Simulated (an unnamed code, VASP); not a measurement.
# Si: VASP beside the unnamed code

Contents of INCAR:

```
SYSTEM = Si
PREC = Accurate ; ENCUT = 520
EDIFF = 1E-7 ; ISMEAR = 0
SIGMA = 0.05 ; LREAL = .FALSE.
LASPH = .TRUE. ; NELM = 100
ALGO = Normal ; ISIF = 2
LWAVE = .FALSE. ; LCHARG = .FALSE.
GGA = PE ; NBANDS = 11
```

The input KPOINTS:

```
Automatic mesh
0
G
  10 10 10
  0 0 0
```

Contents of POSCAR:

```
Si
1.0
    0.0000000000      2.5942255007      3.1120329106
    2.5942255007      0.0000000000      3.1120329106
    2.5942255007      2.5942255007      0.0000000000
Si
2
Direct
    0.5000000000      0.5000000000      0.5000000000
    0.7500000000      0.7500000000      0.7500000000
```

Input for the unnamed code:

```yaml
crystal:
  lattice:
    - [0.0, 2.5942255007, 3.1120329106]
    - [2.5942255007, 0.0, 3.1120329106]
    - [2.5942255007, 2.5942255007, 0.0]
  atoms:
    - { symbol: Si, position: [0.5, 0.5, 0.5] }
    - { symbol: Si, position: [0.75, 0.75, 0.75] }
basis:
  ecutwfc: 420
kpoints:
  mp_grid: { grid: [10, 10, 10] }
hamiltonian:
  xc: pbe
  pseudopotentials: { kind: paw, paw: { folder: soft_1 } }
scf:
  occupations: { method: gaussian, width: 0.05 }
output:
  forces: true
  stress: true
  eigenvalues: true
```

Alike in both runs: task single point; functional PBE; k mesh 10 × 10 × 10; occupations gaussian, width 0.05 eV; no spin polarisation.

|  | VASP | unnamed code |
| --- | --- | --- |
| version | VASP 6.6.1 | unnamed code |
| potentials or method | VASP PAW PBE potentials, release 64 (Si), cutoff 520 eV | scalar-relativistic, plane waves, PAW |
| valence electrons in the cell | 8 | 8 |

The unnamed code gave:

| Quantity | Value |
| --- | --- |
| gap on the k mesh at the Fermi level (eV) | none |
| pressure (GPa) | -2.7 |
| traceless stress, the component that is largest in VASP (GPa) | -14.35 |

Q: Estimate VASP's values.

A: gap on the k mesh at the Fermi level (eV): none; pressure (GPa): -2.8; traceless stress, the component that is largest in VASP (GPa): -14.38.

A gap of «none» marks a metal or a gap that the smearing closes. With one functional, cell and mesh, what is left measures potentials, basis and numerics.

Time and hardware:

- unnamed code: 0.8 s of wall time on 1 thread of an AMD EPYC 9R45 (Zen 5), started by `dft run input.yaml --threads 1 --pin off --max-ram 2048MiB --backend cpu --events-out ev --progress --plain --runs-dir out`.

Each time is that of a single run on a shared host, so it is rough. A time includes anything else that the run computed. The unnamed code was a development build. These times show the scale of the cost.
